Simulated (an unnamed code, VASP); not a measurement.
# TaN: VASP beside the unnamed code

Aim: how closely do two programs agree when they are given the same cell, functional and k mesh? The structure shown is frame 210 of VASP's trajectory.

Main program and level: unnamed code; plane waves, with VASP 6.6.1 beside it; single point at PBE with D3(BJ).

## Step 1: The structure

The cell holds 24 atoms: 12 Ta and 12 N. Its edges and angles: a = 5.976 Å, b = 5.976 Å, c = 10.440 Å, α = 64.1°, β = 64.1°, γ = 98.3°. It derives from TaN.

Structure file:

```
Ta N
1.0
    -2.60999    4.52064    2.90856
     5.21998    0.00000    2.90856
     5.21998    9.04128    0.00000
Ta N
12 12
Direct
  0.07351 0.42674 0.11781
  0.06459 0.40561 0.63827
  0.59167 0.88741 0.39925
  0.57263 0.92954 0.87471
  0.39786 0.06879 0.14635
  0.42216 0.07978 0.61586
  0.91603 0.57443 0.36464
  0.92014 0.60479 0.86130
  0.01534 0.00972 0.99378
  0.02149 0.01410 0.48760
  0.51007 0.51805 0.23907
  0.49502 0.47370 0.76448
  0.18540 0.81697 0.09414
  0.20083 0.81677 0.58473
  0.66984 0.30953 0.34943
  0.69930 0.32574 0.84426
  0.01438 0.02106 0.29791
  0.00640 0.00173 0.80566
  0.48666 0.47939 0.57404
  0.48569 0.54206 0.04678
  0.81066 0.22864 0.08888
  0.80507 0.16281 0.59320
  0.30424 0.67370 0.35942
  0.32501 0.71643 0.82129
```

## Step 2: VASP: dynamics, PBE with D3(BJ)

This run makes the geometry at which the two programs are then compared.

Lines of VASP's logs that name or quote its potential files are left out.

File INCAR:

```
SYSTEM = TaN
PREC = Normal
ENCUT = 340
EDIFF = 1E-04
NELM = 120
ISMEAR = -1
SIGMA = 0.1034
LREAL = Auto
ALGO = VeryFast
GGA = PE
IVDW = 12
NBANDS = 84
LWAVE = .FALSE.
LCHARG = .FALSE.
NCORE = 4
IBRION = 0
NSW = 210
POTIM = 1
TEBEG = 1200
TEEND = 1200
ISYM = 0
ISIF = 2
NELMIN = 4
MAXMIX = 40
NBLOCK = 1
RANDOM_SEED = 856559 0 0
NWRITE = 1
MDALGO = 2
SMASS = 1
```

File POSCAR:

```
TaN
1.0
   -2.6099918155      4.5206384318      2.9085641704
    5.2199836311      0.0000000000      2.9085641704
    5.2199836312      9.0412768636      0.0000000000
Ta N
12 12
Direct
    0.0833333333      0.4166666667      0.1250000000
    0.0833333333      0.4166666667      0.6250000000
    0.5833333333      0.9166666667      0.3750000000
    0.5833333333      0.9166666667      0.8750000000
    0.4166666667      0.0833333333      0.1250000000
    0.4166666667      0.0833333333      0.6250000000
    0.9166666667      0.5833333333      0.3750000000
    0.9166666667      0.5833333333      0.8750000000
    0.0000000000      0.0000000000      0.0000000000
    0.0000000000      0.0000000000      0.5000000000
    0.5000000000      0.5000000000      0.2500000000
    0.5000000000      0.5000000000      0.7500000000
    0.2500000000      0.7500000000      0.1250000000
    0.2500000000      0.7500000000      0.6250000000
    0.7500000000      0.2500000000      0.3750000000
    0.7500000000      0.2500000000      0.8750000000
    0.0000000000      0.0000000000      0.2500000000
    0.0000000000      0.0000000000      0.7500000000
    0.5000000000      0.5000000000      0.5000000000
    0.5000000000      0.5000000000      0.0000000000
    0.7500000000      0.2500000000      0.1250000000
    0.7500000000      0.2500000000      0.6250000000
    0.2500000000      0.7500000000      0.3750000000
    0.2500000000      0.7500000000      0.8750000000
```

File KPOINTS:

```
Automatic mesh
0
Gamma
2 2 2
0 0 0
```

Potentials, in the order of the species: Ta and N (PBE family, release 64).

The run is started by

```bash
> mpirun -np 4 vasp_std
```

Numbers of over 12 decimals in the logs are rounded to 6 here.

Log:

```text
[banner, memory and clock lines left out]
running    4 mpi-ranks, on    1 nodes
 distrk:  each k-point on    4 cores,    1 groups
 distr:  one band on    4 cores,    1 groups

 POSCAR found type information on POSCAR TaN
 POSCAR found :  2 types and      24 ions
 LDA part: xc-table for (Slater+PW92), standard interpolation
 POSCAR, INCAR and KPOINTS ok, starting setup
 FFT: planning ... GRIDC
 FFT: planning ... GRID_SOFT
 FFT: planning ... GRID
 WAVECAR not read
 prediction of wavefunctions initialized - no I/O
 entering main loop
       N       E                     dE             d eps       ncg     rms          rms(c)
RMM:   1     0.885242638770E+03    0.88524E+03   -0.32680E+04   672   0.786E+02
RMM:   2     0.778463545083E+02   -0.80740E+03   -0.82951E+03   672   0.219E+02
RMM:   3    -0.167776705196E+03   -0.24562E+03   -0.24156E+03   672   0.123E+02
RMM:   4    -0.253954564571E+03   -0.86178E+02   -0.75281E+02   672   0.761E+01
RMM:   5    -0.283119088283E+03   -0.29165E+02   -0.26592E+02   672   0.405E+01
RMM:   6    -0.293964876641E+03   -0.10846E+02   -0.99499E+01   672   0.244E+01
RMM:   7    -0.298231076983E+03   -0.42662E+01   -0.40601E+01   672   0.137E+01
RMM:   8    -0.300131891662E+03   -0.19008E+01   -0.17997E+01   672   0.885E+00
RMM:   9    -0.301753274671E+03   -0.16214E+01   -0.15869E+01  1471   0.528E+00
RMM:  10    -0.302042930921E+03   -0.28966E+00   -0.27799E+00  1491   0.197E+00
RMM:  11    -0.302081987599E+03   -0.39057E-01   -0.32140E-01  1510   0.799E-01
RMM:  12    -0.302092976418E+03   -0.10989E-01   -0.10559E-01  1437   0.384E-01    0.934E+01
RMM:  13    -0.264129395261E+03    0.37964E+02   -0.21335E+02  2334   0.319E+01    0.425E+01
RMM:  14    -0.260817173962E+03    0.33122E+01   -0.14488E+01  2164   0.955E+00    0.205E+01
RMM:  15    -0.260015893169E+03    0.80128E+00   -0.26484E+00  1770   0.318E+00    0.191E+00
RMM:  16    -0.259995675436E+03    0.20218E-01   -0.14900E-01  1395   0.764E-01    0.101E+00
RMM:  17    -0.259994904877E+03    0.77056E-03   -0.42588E-02  1419   0.427E-01    0.417E-01
RMM:  18    -0.259993598467E+03    0.13064E-02   -0.11012E-02  1401   0.223E-01    0.169E-01
RMM:  19    -0.259993532151E+03    0.66316E-04   -0.45984E-03  1454   0.124E-01    0.689E-02
RMM:  20    -0.259993619259E+03   -0.87108E-04   -0.10442E-03  1248   0.586E-02    0.435E-02
RMM:  21    -0.259993584896E+03    0.34363E-04   -0.21551E-04   914   0.282E-02
      1 T=  1200. E= -.26693114E+03 F= -.27049862E+03 E0= -.27043923E+03  EK= 0.35675E+01 SP= 0.00E+00 SK= 0.00E+00
[... from here on, the cycles between the ionic steps are left out ...]
      2 T=  1192. E= -.26693129E+03 F= -.27047605E+03 E0= -.27041656E+03  EK= 0.35448E+01 SP= -.43E-06 SK= 0.27E-10
      3 T=  1171. E= -.26693146E+03 F= -.27041132E+03 E0= -.27035174E+03  EK= 0.34800E+01 SP= -.88E-04 SK= 0.11E-05
      4 T=  1137. E= -.26693086E+03 F= -.27031018E+03 E0= -.27025052E+03  EK= 0.33798E+01 SP= -.51E-03 SK= 0.16E-04
    203 T=  2338. E= -.26695773E+03 F= -.27605787E+03 E0= -.27599457E+03  EK= 0.69519E+01 SP= 0.21E+01 SK= 0.96E-01
    204 T=  2426. E= -.26695958E+03 F= -.27643696E+03 E0= -.27637296E+03  EK= 0.72131E+01 SP= 0.21E+01 SK= 0.15E+00
    205 T=  2479. E= -.26696086E+03 F= -.27674440E+03 E0= -.27667968E+03  EK= 0.73708E+01 SP= 0.22E+01 SK= 0.23E+00
    206 T=  2491. E= -.26696169E+03 F= -.27696076E+03 E0= -.27689541E+03  EK= 0.74052E+01 SP= 0.23E+01 SK= 0.32E+00
    207 T=  2457. E= -.26696194E+03 F= -.27707192E+03 E0= -.27700609E+03  EK= 0.73050E+01 SP= 0.24E+01 SK= 0.43E+00
    208 T=  2378. E= -.26696116E+03 F= -.27707114E+03 E0= -.27700498E+03  EK= 0.70695E+01 SP= 0.25E+01 SK= 0.55E+00
    209 T=  2256. E= -.26695957E+03 F= -.27696059E+03 E0= -.27689428E+03  EK= 0.67086E+01 SP= 0.26E+01 SK= 0.67E+00
Information: wavefunction orthogonal band   78  0.8948
Information: wavefunction orthogonal band   80  0.8715
Information: wavefunction orthogonal band   82  0.8786
Information: wavefunction orthogonal band   84  0.8918
Information: wavefunction orthogonal band   83  0.8757
Information: wavefunction orthogonal band   78  0.8760
Information: wavefunction orthogonal band   79  0.8928
 bond charge predicted
 prediction of wavefunctions
       N       E                     dE             d eps       ncg     rms          rms(c)
RMM:   1    -0.266234972018E+03    0.21432E+00   -0.23301E-01  1447   0.113E+00    0.642E-02
RMM:   2    -0.266240116623E+03   -0.51446E-02   -0.53233E-02  1563   0.501E-01    0.295E-02
RMM:   3    -0.266240766468E+03   -0.64985E-03   -0.66402E-03  1516   0.174E-01    0.192E-02
RMM:   4    -0.266240869151E+03   -0.10268E-03   -0.10618E-03  1203   0.705E-02    0.159E-02
RMM:   5    -0.266240886065E+03   -0.16914E-04   -0.19230E-04   906   0.275E-02
    210 T=  2100. E= -.26695750E+03 F= -.27675223E+03 E0= -.27668589E+03  EK= 0.62434E+01 SP= 0.28E+01 SK= 0.79E+00
Information: wavefunction orthogonal band   75  0.8761
Information: wavefunction orthogonal band   76  0.8982
Information: wavefunction orthogonal band   79  0.8890
Information: wavefunction orthogonal band   82  0.8791
Information: wavefunction orthogonal band   84  0.8907
Information: wavefunction orthogonal band   74  0.8897
Information: wavefunction orthogonal band   82  0.8991
Information: wavefunction orthogonal band   83  0.8690
Information: wavefunction orthogonal band   84  0.8715
Information: wavefunction orthogonal band   77  0.8848
 bond charge predicted
 prediction of wavefunctions
 wavefunctions rotated
```

OUTCAR, selected parts (step 2):

```text
ion  position               nearest neighbor table
   1  0.083  0.417  0.125-  21 2.09  24 2.09  13 2.09  15 2.09  17 2.09  20 2.09   4 2.91   3 2.91
                             8 3.01   7 3.01   5 3.01  11 3.35   9 3.35  10 3.35  11 3.35   9 3.35
   2  0.083  0.417  0.625-  22 2.09  23 2.09  14 2.09  16 2.09  18 2.09  19 2.09   3 2.91   4 2.91
                             7 3.01   8 3.01   6 3.01  12 3.35  10 3.35   9 3.35  12 3.35  11 3.35
   3  0.583  0.917  0.375-  21 2.09  23 2.09  14 2.09  15 2.09  17 2.09  19 2.09   1 2.91   2 2.91
                             5 3.01   6 3.01   7 3.01  10 3.35  11 3.35  10 3.35  12 3.35  11 3.35
   4  0.583  0.917  0.875-  22 2.09  24 2.09  13 2.09  16 2.09  18 2.09  20 2.09   2 2.91   1 2.91
                             6 3.01   5 3.01   8 3.01   9 3.35  12 3.35   9 3.35  11 3.35  10 3.35
   5  0.417  0.083  0.125-  21 2.09  23 2.09  13 2.09  16 2.09  17 2.09  20 2.09   8 2.91   7 2.91
                             3 3.01   4 3.01   1 3.01  11 3.35   9 3.35   9 3.35  12 3.35  11 3.35
   6  0.417  0.083  0.625-  22 2.09  24 2.09  14 2.09  15 2.09  18 2.09  19 2.09   7 2.91   8 2.91
                             4 3.01   3 3.01   2 3.01  12 3.35  10 3.35  10 3.35  11 3.35   9 3.35
   7  0.917  0.583  0.375-  22 2.09  23 2.09  13 2.09  15 2.09  17 2.09  19 2.09   5 2.91   6 2.91
                             2 3.01   1 3.01   3 3.01  10 3.35  11 3.35   9 3.35  11 3.35  10 3.35
   8  0.917  0.583  0.875-  21 2.09  24 2.09  14 2.09  16 2.09  18 2.09  20 2.09   6 2.91   5 2.91
                             1 3.01   2 3.01   4 3.01   9 3.35  12 3.35  10 3.35  12 3.35  11 3.35
   9  0.000  0.000  0.000-  13 2.61  16 2.61  17 2.61  18 2.61  21 2.61  24 2.61  12 2.91  11 2.91
                             4 3.35   1 3.35   5 3.35   8 3.35   5 3.35   7 3.35   2 3.35   4 3.35
  10  0.000  0.000  0.500-  14 2.61  15 2.61  17 2.61  18 2.61  22 2.61  23 2.61  11 2.91  12 2.91
                             3 3.35   2 3.35   6 3.35   7 3.35   6 3.35   8 3.35   1 3.35   3 3.35
  11  0.500  0.500  0.250-  13 2.61  15 2.61  19 2.61  20 2.61  21 2.61  23 2.61   9 2.91  10 2.91
                             1 3.35   3 3.35   7 3.35   5 3.35   6 3.35   7 3.35   1 3.35   4 3.35
  12  0.500  0.500  0.750-  14 2.61  16 2.61  19 2.61  20 2.61  22 2.61  24 2.61  10 2.91   9 2.91
                             2 3.35   4 3.35   8 3.35   6 3.35   5 3.35   8 3.35   2 3.35   3 3.35
  13  0.250  0.750  0.125-   1 2.09   4 2.09   5 2.09   7 2.09   9 2.61  11 2.61
  14  0.250  0.750  0.625-   2 2.09   3 2.09   6 2.09   8 2.09  10 2.61  12 2.61
  15  0.750  0.250  0.375-   1 2.09   3 2.09   6 2.09   7 2.09  10 2.61  11 2.61
  16  0.750  0.250  0.875-   2 2.09   4 2.09   5 2.09   8 2.09   9 2.61  12 2.61
  17  0.000  0.000  0.250-   1 2.09   3 2.09   5 2.09   7 2.09   9 2.61  10 2.61
  18  0.000  0.000  0.750-   2 2.09   4 2.09   6 2.09   8 2.09   9 2.61  10 2.61
  19  0.500  0.500  0.500-   2 2.09   3 2.09   6 2.09   7 2.09  11 2.61  12 2.61
  20  0.500  0.500  0.000-   1 2.09   4 2.09   5 2.09   8 2.09  11 2.61  12 2.61
  21  0.750  0.250  0.125-   1 2.09   3 2.09   5 2.09   8 2.09   9 2.61  11 2.61
  22  0.750  0.250  0.625-   2 2.09   4 2.09   6 2.09   7 2.09  10 2.61  12 2.61
  23  0.250  0.750  0.375-   2 2.09   3 2.09   5 2.09   7 2.09  10 2.61  11 2.61
  24  0.250  0.750  0.875-   1 2.09   4 2.09   6 2.09   8 2.09   9 2.61  12 2.61

 Found      8 irreducible k-points:

   k-points           NKPTS =      8   k-points in BZ     NKDIM =      8   number of bands    NBANDS=     84

   dimension x,y,z NGX =    28 NGY =   28 NGZ =   48
   dimension x,y,z NGXF=    56 NGYF=   56 NGZF=   96

   ENCUT  =  340.0 eV  24.99 Ry    5.00 a.u.   8.98  8.98 15.70*2*pi/ulx,y,z

   NELECT =     120.0000    total number of electrons

 k-points in reciprocal lattice and weights: Automatic mesh
   0.00000000  0.00000000  0.00000000       0.125
   0.50000000  0.00000000 -0.00000000       0.125
   0.00000000  0.50000000  0.00000000       0.125
   0.50000000  0.50000000  0.00000000       0.125
  -0.00000000  0.00000000  0.50000000       0.125
   0.50000000 -0.00000000  0.50000000       0.125
  -0.00000000  0.50000000  0.50000000       0.125
   0.50000000  0.50000000  0.50000000       0.125

 Edisp (eV)  -10.51120

 average (electrostatic) potential at core
       1 -34.5992       2 -34.5524       3 -34.7352       4 -34.5803       5 -34.7894
       6 -34.4758       7 -34.5943       8 -34.5585       9 -33.8439      10 -33.7553
      11 -33.8554      12 -33.7119      13 -62.0764      14 -61.9716      15 -61.9369
      16 -62.0614      17 -62.1124      18 -61.8371      19 -61.8658      20 -61.7145
      21 -61.5660      22 -61.8580      23 -61.7915      24 -61.7455

 E-fermi :   8.3471

 k-point     1 :       0.0000    0.0000    0.0000
  band No.  band energies     occupation
    ...
     57       6.9907      2.00000
     58       7.1592      1.99998
     59       7.4866      1.99951
     60       7.6497      1.99765
     61       7.8045      1.98953
     62       8.7127      0.05660
     63       8.7516      0.03921
     64       9.0941      0.00146
     65       9.1470      0.00087
     66       9.2551      0.00031
    ...

 k-point     2 :       0.5000    0.0000   -0.0000
  band No.  band energies     occupation
    ...
     56       6.5913      2.00000
     57       6.7904      2.00000
     58       7.1362      1.99998
     59       7.4336      1.99971
     60       7.8770      1.97900
     61       8.4977      0.37785
     62       8.6762      0.07965
     63       9.2062      0.00049
     64       9.3429      0.00013
     65       9.4821      0.00003
    ...

 k-point     3 :       0.0000    0.5000    0.0000
  band No.  band energies     occupation
    ...
     57       6.8001      2.00000
     58       7.2374      1.99996
     59       7.4671      1.99960
     60       7.6541      1.99754
     61       8.4307      0.61644
     62       8.4953      0.38508
     63       8.7990      0.02496
     64       9.2117      0.00047
     65       9.4370      0.00005
     66       9.5595      0.00002
    ...

 Edisp (eV)  -10.51135

  Total     -11.07099    -6.81926   -12.61838    -3.46914    -1.40308    -1.01967
  in kB     -64.60849   -39.79606   -73.63878   -20.24534    -8.18814    -5.95061
  external pressure =      -59.35 kB  Pullay stress =        0.00 kB

  energy-cutoff  :      340.00
  volume of cell :      274.54
      direct lattice vectors                 reciprocal lattice vectors
    -2.609991815  4.520638432  2.908564170    -0.095785741  0.055301923  0.171906126
     5.219983631  0.000000000  2.908564170     0.095785741 -0.055301923  0.171906126
     5.219983631  9.041276864  0.000000000     0.047892870  0.082952885 -0.085953063

 POSITION                                       TOTAL-FORCE (eV/Angst)
 -----------------------------------------------------------------------------------
      2.65067      1.39750      1.45502         0.424498      0.349457      0.798230
      5.28043      6.06271      1.36760        -2.000509     -1.091715      1.869484
      5.17208      6.28446      4.30199        -0.055804     -4.135663      1.243216
      7.92363     10.49717      4.36916        -0.972010     -0.299778      0.739492
      0.08460      3.12173      1.35727        -1.318436     -0.646326      3.515369
      2.52942      7.47661      1.45994         2.135788      0.580092      0.086106
      2.51109      7.43780      4.33508         1.608001      2.466968      0.039680
      5.25140     11.94691      4.43535         0.729962      1.508729     -1.229746
      5.19824      9.05438      0.07289         3.242620     -1.713279     -0.973019
      2.56278      4.50568      0.10351        -1.020444     -0.314688     -0.764390
      2.62086      4.46734      2.99036         0.701874     -0.825876     -0.722723
      5.17129      9.14963      2.81758         2.235478     -3.649074      1.382848
      4.27207      1.68929      2.91545        -1.442290      2.377217     -0.047986
      6.79163      6.19456      2.95976        -0.424329      2.141441     -0.905497
      1.69148      6.18745      2.84856        -2.599588      1.324567      0.989092
      4.28221     10.79446      2.98142        -1.769515      3.079186     -1.573041
      1.62753      2.75848      0.10308        -0.446822     -0.996705     -1.655092
      4.19787      7.31316      0.02364         0.094892     -1.516840     -0.110320
      4.22871      7.39010      2.80982        -1.266947     -1.085595      0.456439
      1.80609      2.61859      2.98927        -2.914096      1.064914     -1.050723
     -0.45835      4.46832      3.02288        -1.450907     -0.130390     -1.938213
      1.84509      9.00271      2.81514         4.147174      0.331386      1.243637
      4.59880      4.62497      2.84440         1.348730     -0.795509      0.478041
      7.17861      8.89474      3.02909         1.013865      1.975563     -1.871416
 -----------------------------------------------------------------------------------
    total drift:                                0.001184     -0.001919     -0.000533

  FREE ENERGIE OF THE ION-ELECTRON SYSTEM (eV)
  ---------------------------------------------------
  free  energy   TOTEN  =      -276.7522322913 eV

  energy  without entropy=     -276.6195545957  energy(sigma->0) =     -276.68589344

[... 3 further parts left out ...]
```

CONTCAR:

```
TaN
   1.00000000000000
    -2.6099918154999999    4.5206384318000001    2.9085641704000000
     5.2199836310999999    0.0000000000000000    2.9085641704000000
     5.2199836311999999    9.0412768636000003    0.0000000000000000
  Ta              N
    12    12
Direct
     0.0735149040341764    0.4267378774349479    0.1178114034594880
     0.0645884268729958    0.4056089489515329    0.6382651480264472
     0.5916701459255899    0.8874080452748524    0.3992503779932859
     0.5726285855310074    0.9295414075166085    0.8747135499228686
     0.3978569341764215    0.0687888388969581    0.1463469601555139
     0.4221617143406551    0.0797848544581223    0.6158607901379942
     0.9160254611395728    0.5744298141329587    0.3646363038023373
     0.9201415808667061    0.6047866820813308    0.8613029458243722
     0.0153379705776226    0.0097236720231129   -0.0062192541855368
     0.0214895694269541    0.0140999514282807    0.4876010015596202
     0.5100733690177159    0.5180498559709923    0.2390685021953349
     0.4950154137821832    0.4737030100721110    0.7644768685305051
     0.1854005456479289    0.8169662545439739    0.0941411836744027
     0.2008312825220622    0.8167712141163178    0.5847261470704178
     0.6698426465868781    0.3095266751174139    0.3494345203444195
     0.6993039564232075    0.3257439935535053    0.8442570586901698
     0.0143752156615170    0.0210644318847254    0.2979111560757844
     0.0063998933543476    0.0017280873986459    0.8056641683358108
     0.4866615881375537    0.4793879444281814    0.5740427314173013
     0.4856888793593069    0.5420573410449292    0.0467821594446051
     0.8106620081507717    0.2286420382527547    0.0888820318883533
     0.8050731092772246    0.1628059140679637    0.5931972991009588
     0.3042401462972082    0.6736990833405937    0.3594193476365355
     0.3250060876103978    0.7164304657236927    0.8212893447851061
```

The k-mesh is coarse for a metal. The data set Ta keeps the semicore shell frozen, which is cheaper and a little less accurate.

(Part 1 of 2 ends here.)

[Lines on the potential files, build, host, timing and source positions are cut from VASP's logs without a mark.]

[Logs are printed without paths, hosts, clocks, repeated set-up lines and the standing remarks that a program may print on its own settings, such as how far it seeks lower states.]

[Hosts, paths, dates, database ids (printed as entryN), source tags and the programs' standing remarks are cut or masked in the printed files.]
